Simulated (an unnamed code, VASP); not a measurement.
# Te2Pd (Merenskyite): VASP beside the unnamed code

Wanted: the spread between two codes on one cell, functional and k mesh.

Main program and level: unnamed code; plane waves, with VASP 6.6.1 beside it; zone-centre phonons at LDA and zone-centre phonons at PBEsol with D3(BJ).

The database entry behind the starting cell has ideal inner coordinates that were not refined, so it need not match the best structure at ambient conditions.

**1. Starting point**

Symmetry: P-3m1, No. 164, trigonal system. Conventional cell: a = 4.037 Å, b = 4.037 Å, c = 5.126 Å, α = 90.00°, β = 90.00°, γ = 120.00°. Nearest to Te lie 3 Pd at 2.69 Å. Nearest to Pd lie 6 Te at 2.69 Å. Farther neighbours and most contacts between anions are not listed.

As a file:

```cif
data_structure
_symmetry_space_group_name_H-M 'P 1'
_symmetry_Int_Tables_number 1
_cell_length_a 4.0365
_cell_length_b 4.0365
_cell_length_c 5.1262
_cell_angle_alpha 90.000
_cell_angle_beta 90.000
_cell_angle_gamma 120.000
_cell_volume 72.33
loop_
_atom_site_label
_atom_site_type_symbol
_atom_site_fract_x
_atom_site_fract_y
_atom_site_fract_z
_atom_site_occupancy
Te1 Te 0.66667 0.33333 0.73743 1
Te2 Te 0.33333 0.66667 0.26257 1
Pd3 Pd 0.00000 0.00000 0.00000 1
```

**2. The unnamed code: zone-centre phonons, LDA**

The unnamed code runs on its default PAW (the set named soft_2) files.

Second derivatives magnify differences that forces hide, and they need a tight electronic threshold.

Input file input.yaml:

```yaml
crystal:
  lattice:
    - [4.0365, 0.0, 0.0]
    - [-2.01825, 3.4957115424, 0.0]
    - [0.0, 0.0, 5.1262]
  atoms:
    - { symbol: Te, position: [0.6666666667, 0.3333333333, 0.7374261972] }
    - { symbol: Te, position: [0.3333333333, 0.6666666667, 0.2625738028] }
    - { symbol: Pd, position: [0.0, 0.0, 0.0] }
hamiltonian:
  xc: lda
  pseudopotentials: { kind: paw }
kpoints:
  mp_grid: { grid: [10, 10, 8] }
scf:
  occupations: { method: methfessel_paxton, width: 0.15 }
phonons:
  method: dfpt
  qpoints: [[0, 0, 0]]
```

The run is started by

```bash
> dft run input.yaml --threads 4 --pin off --max-ram 9216MiB --backend cpu --events-out ev --progress --plain --runs-dir out
```

Numbers of over 12 decimals in the logs are rounded to 6 here.

The log of the run:

```text
Engine: dft, aarch64-unknown-linux-gnu
Pseudopotentials: kind: paw
Pseudopotential: Te, paw, valence charge 16, recommended cutoff 420 eV (normal), Te.paw
Pseudopotential: Pd, paw, valence charge 18, recommended cutoff 420 eV (normal), Pd.paw
Functional definition: SPW92
  exchange = slater_x
  correlation = pw_c
Crystal: 3 atoms, lattice volume = 72.333 Å³
Basis set: ecut = 420 eV, 1409 PW (Γ), exchange–correlation on 54×54×72 points (8 copies of the dense FFT grid, shifted against one another)
Bands: 30, of which v1, the nominal top of the filled ones, is band 25 counted from 1 (24 counted from 0)
Symmetry: 12 space group operations
k-points: 227 of 800 (irreducible under 2 space group operations, time reversal used)
Non-local potential: Te, projectors of the file, l = 0: 2, l = 1: 2, l = 2: 2, l = 3: 2
Non-local potential: Pd, projectors of the file, l = 0: 2, l = 1: 2, l = 2: 2, l = 3: 1
PAW form: soft (Blöchl's): semilocal exchange-correlation on the pseudo side does not see the compensation charge
PAW frozen core: Te, regenerated for the run's functional, and the local potential with it (the file was generated under x = pbe(κ = 0.804, μ = 0.219515), c = pbe(β = 0.066725))
PAW frozen core: Pd, regenerated for the run's functional, and the local potential with it (the file was generated under x = pbe(κ = 0.804, μ = 0.219515), c = pbe(β = 0.066725))
PAW one-centre angular grid: Te, 590 points (default); XC on 64 Gauss nodes
PAW one-centre angular grid: Pd, 590 points (default); XC on 64 Gauss nodes
Initial density: superposition of atomic densities (neutral atoms: chi_scale 0, normalization atom), corrected by the library's trained network
Initial wavefunctions: pseudopotential atomic-orbital guess
Functional: x = slater, c = lda
SCF iter   1: F=—  HF=-20500.114132 eV  |F-HF|=—  |Δ(HF+E_count)|=         —  Δρ=9.24e-3  dr2=6.72e-2  ethr=1.77e-3  ⟨swp⟩=5.9  Hψ=28882  notcnv=0
preconditioner: auto → LDOS  [metal: Δε(μ)=0.012 eV  Ē_g=8.839 eV  σ=0.150 eV  W_gap=0.07  n_scr=22 (ndim 8)  ℏωp=20.5 eV  f_vac=0.012  D(μ)=1.54/eV (n_scr^D=8)  β→1.0]
SCF iter   2: F=—  HF=-20500.106262 eV  |F-HF|=—  |Δ(HF+E_count)|=   7.87e-3  S|Δr|=    0.00e0  Δρ=4.66e-3  dr2=1.33e-2  ethr=1.34e-4  ⟨swp⟩=3.0  Hψ=14724  notcnv=0
preconditioner: auto → Kerker (q_TF=auto, 2.565 Å⁻¹)  [metal: Δε(μ)=0.019 eV  Ē_g=8.876 eV  σ=0.150 eV  W_gap=0.11  n_scr=22 (ndim 8)  ℏωp=20.5 eV  f_vac=0.009  D(μ)=1.55/eV (n_scr^D=8)  β→0.5]
SCF iter   3: F=—  HF=-20500.102118 eV  |F-HF|=—  |Δ(HF+E_count)|=   4.14e-3  S|Δr|=    0.00e0  Δρ=9.64e-4  dr2=9.38e-4  ethr=2.66e-5  ⟨swp⟩=3.0  Hψ=13065  notcnv=0
SCF iter   4: F=—  HF=-20500.101876 eV  |F-HF|=—  |Δ(HF+E_count)|=   2.42e-4  S|Δr|=    0.00e0  Δρ=1.78e-4  dr2=6.16e-5  ethr=1.88e-6  ⟨swp⟩=2.0  Hψ=8671  notcnv=0
SCF iter   5: F=—  HF=-20500.101859 eV  |F-HF|=—  |Δ(HF+E_count)|=   1.70e-5  S|Δr|=    0.00e0  Δρ=4.94e-5  dr2=3.66e-6  ethr=1.23e-7  ⟨swp⟩=2.0  Hψ=9236  notcnv=0
SCF iter   6: F=—  HF=-20500.101853 eV  |F-HF|=—  |Δ(HF+E_count)|=   5.96e-6  S|Δr|=    0.00e0  Δρ=2.01e-5  dr2=6.79e-7  ethr=7.31e-9  ⟨swp⟩=3.0  Hψ=12889  notcnv=0
SCF iter   7: F=—  HF=-20500.101853 eV  |F-HF|=—  |Δ(HF+E_count)|=   1.68e-7  S|Δr|=    0.00e0  Δρ=6.78e-6  dr2=6.82e-8  ethr=1.36e-9  ⟨swp⟩=2.4  Hψ=8586  notcnv=0
SCF iter   8: F=—  HF=-20500.101853 eV  |F-HF|=—  |Δ(HF+E_count)|=   1.65e-8  S|Δr|=    0.00e0  Δρ=1.77e-6  dr2=3.82e-9  ethr=1.36e-10  ⟨swp⟩=2.0  Hψ=8838  notcnv=0
SCF iter   9: F=—  HF=-20500.101853 eV  |F-HF|=—  |Δ(HF+E_count)|=  4.66e-10  S|Δr|=    0.00e0  Δρ=7.01e-7  dr2=5.07e-10  ethr=7.64e-12  ⟨swp⟩=2.8  Hψ=12180  notcnv=0
SCF iter  10: F=—  HF=-20500.101853 eV  |F-HF|=—  |Δ(HF+E_count)|=  8.73e-11  S|Δr|=    0.00e0  Δρ=1.95e-7  dr2=3.69e-11  ethr=1.01e-12  ⟨swp⟩=2.2  Hψ=11322  notcnv=0
SCF iter  11: F=-20500.101853 eV  HF=-20500.101853 eV  |F-HF|=3.64e-12  |Δ(HF+E_count)|=  3.64e-12  S|Δr|=    0.00e0  Δρ=5.31e-8  dr2=1.96e-12  ethr=1.00e-12  ⟨swp⟩=7.7  Hψ=30569  notcnv=0
SCF 1 converged in 11 iterations: F = -20500.101853 eV  dr2 = 1.96e-12
  greatest PAW one-centre occupation: 0.999 electrons in one spin orbital (limit 2), on the Te atom at site 1 (counted from 0), in its partial waves of l = 2
DFPT response loops at Γ: preconditioner auto → Kerker (q_TF=auto, 2.565 Å⁻¹) (partly filled bands, converged f_vac=0.008); β = 1.00, the filter's whole step (`scf.mixing.beta` (0.50) is not read by the response loops under this deck's `scf.mixing.preconditioner`; to damp them name `kerker` or `kerker_dos`, under which they read `scf.mixing.beta`, and type it under 1.00, their step now; both keys bind the ground state too); Broyden in place of MSR1
SCF converged after 11 iterations
Stability not checked: this state was not tested for a lower state beside it, because cold or Methfessel-Paxton smearing, or corrected tetrahedra, fill the levels in a way that the test cannot read (fill_not_monotonic; see scf.lower_state_search)
Free energy (F): -20500.101853 eV
Harris-Foulkes:  -20500.101853 eV  (|F-HF|=3.64e-12)
Internal energy: -20500.100691 eV  (E = F + TS)
E sigma→0 (E₀):  -20500.101562 eV
Entropy (-TS):   -0.001162 eV (-0.387 meV/atom)
Fermi energy:    12.710766 eV
--- Per-component energies (eV) ---
  E_band       = -690.652284
  E_kinetic    = 879.051318
  E_local      = -4749.083583  (includes V_loc(G=0)·N_el)
  E_nonlocal   = -387.141089
  E_hartree    = 2543.479397
  E_xc         = -416.880535
  E_vxc        = -423.024909  (∫ρ·V_xc dr)
  E_paw        = -12643.101969  (= ΣΔE_a)
  E_vpaw       = -1097.412606  (= ΣTr[D̂ρ^β])
  E_aug_tail   = -0.000202  (compensation charges beyond the density's cutoff)
  E_ewald      = -5728.462084
  E_core_change = 2.038056  (= ΣΔE_core)
  E_smearing   = -0.001162  (= −TS)
  E_closure    = 0.000000  (closes the sum)
  Σ components = -20500.101853   (vs F -20500.101853, Δ=0.00e0)
--- Band table (eV; the first three rows and the last of 227) ---
  k-point 0: bands = [... 21 lower, 10.3853, 12.6548, 12.6548, 13.4520, 13.4520, 14.6291, 15.7428, 17.8334, ... 1 higher]
  k-point 1: bands = [... 21 lower, 10.4035, 12.4584, 12.4584, 13.6920, 13.6920, 14.2194, 15.8854, 18.1076, ... 1 higher]
  k-point 2: bands = [... 21 lower, 10.4670, 12.1502, 12.1502, 13.3251, 14.1207, 14.1207, 16.3163, 18.5937, ... 1 higher]
  k-point 226: bands = [... 21 lower, 9.5926, 9.9727, 10.5854, 11.4006, 13.1486, 13.7191, 17.2719, 18.3047, ... 1 higher]
--- Phonons (Γ-DFPT): 4 representative perturbations + reference, on 227 of 800 k-points (Σ response iterations 12) ---
  k mesh reduced under 2 symmetry operations, with k and −k counted as one. Each operation leaves every solved perturbation unchanged. A smaller set is not used because it would not reduce the number of displacements times k-points to solve
  ASR residual: 1.190e-4 → 0.000e0 eV/Å²; symmetrization residual: 4.187e-5 eV/Å²
  ASR residual per site (eV/Å²): 1.17e-4 1.17e-4 1.19e-4
  Γ frequencies (cm⁻¹): 0.00 0.00 0.00 70.74 70.74 131.55 172.92 183.98 183.98
  non-analytic LO–TO correction: not included (Born effective charges unavailable; polar crystals: no LO–TO splitting at Γ)
--- Phonons (arbitrary-q DFPT): 1 explicit q-point ---
  q = [0, 0, 0] (of the zone-centre solve; hermiticity 8.94e-6, symmetrization 1.29e-6): -0.00 -0.00 0.00 70.74 70.74 131.55 172.92 183.98 183.98
  sum rule: each row above includes the acoustic sum rule's correction from the zone centre's row sums; it moved no ω² by more than (0.55 cm⁻¹)²
```

It took 50 s on 4 threads of Arm Neoverse V2, shared host; peak memory 1.7 GiB; 3.1 min of CPU time.

(Part 1 of 3 ends here.)

[Lines on the potential files, build, host, timing and source positions are cut from VASP's logs without a mark.]

[Logs are printed without paths, hosts, clocks, repeated set-up lines and the standing remarks that a program may print on its own settings, such as how far it seeks lower states.]

[Hosts, paths, dates, database ids (printed as entryN), source tags and the programs' standing remarks are cut or masked in the printed files.]
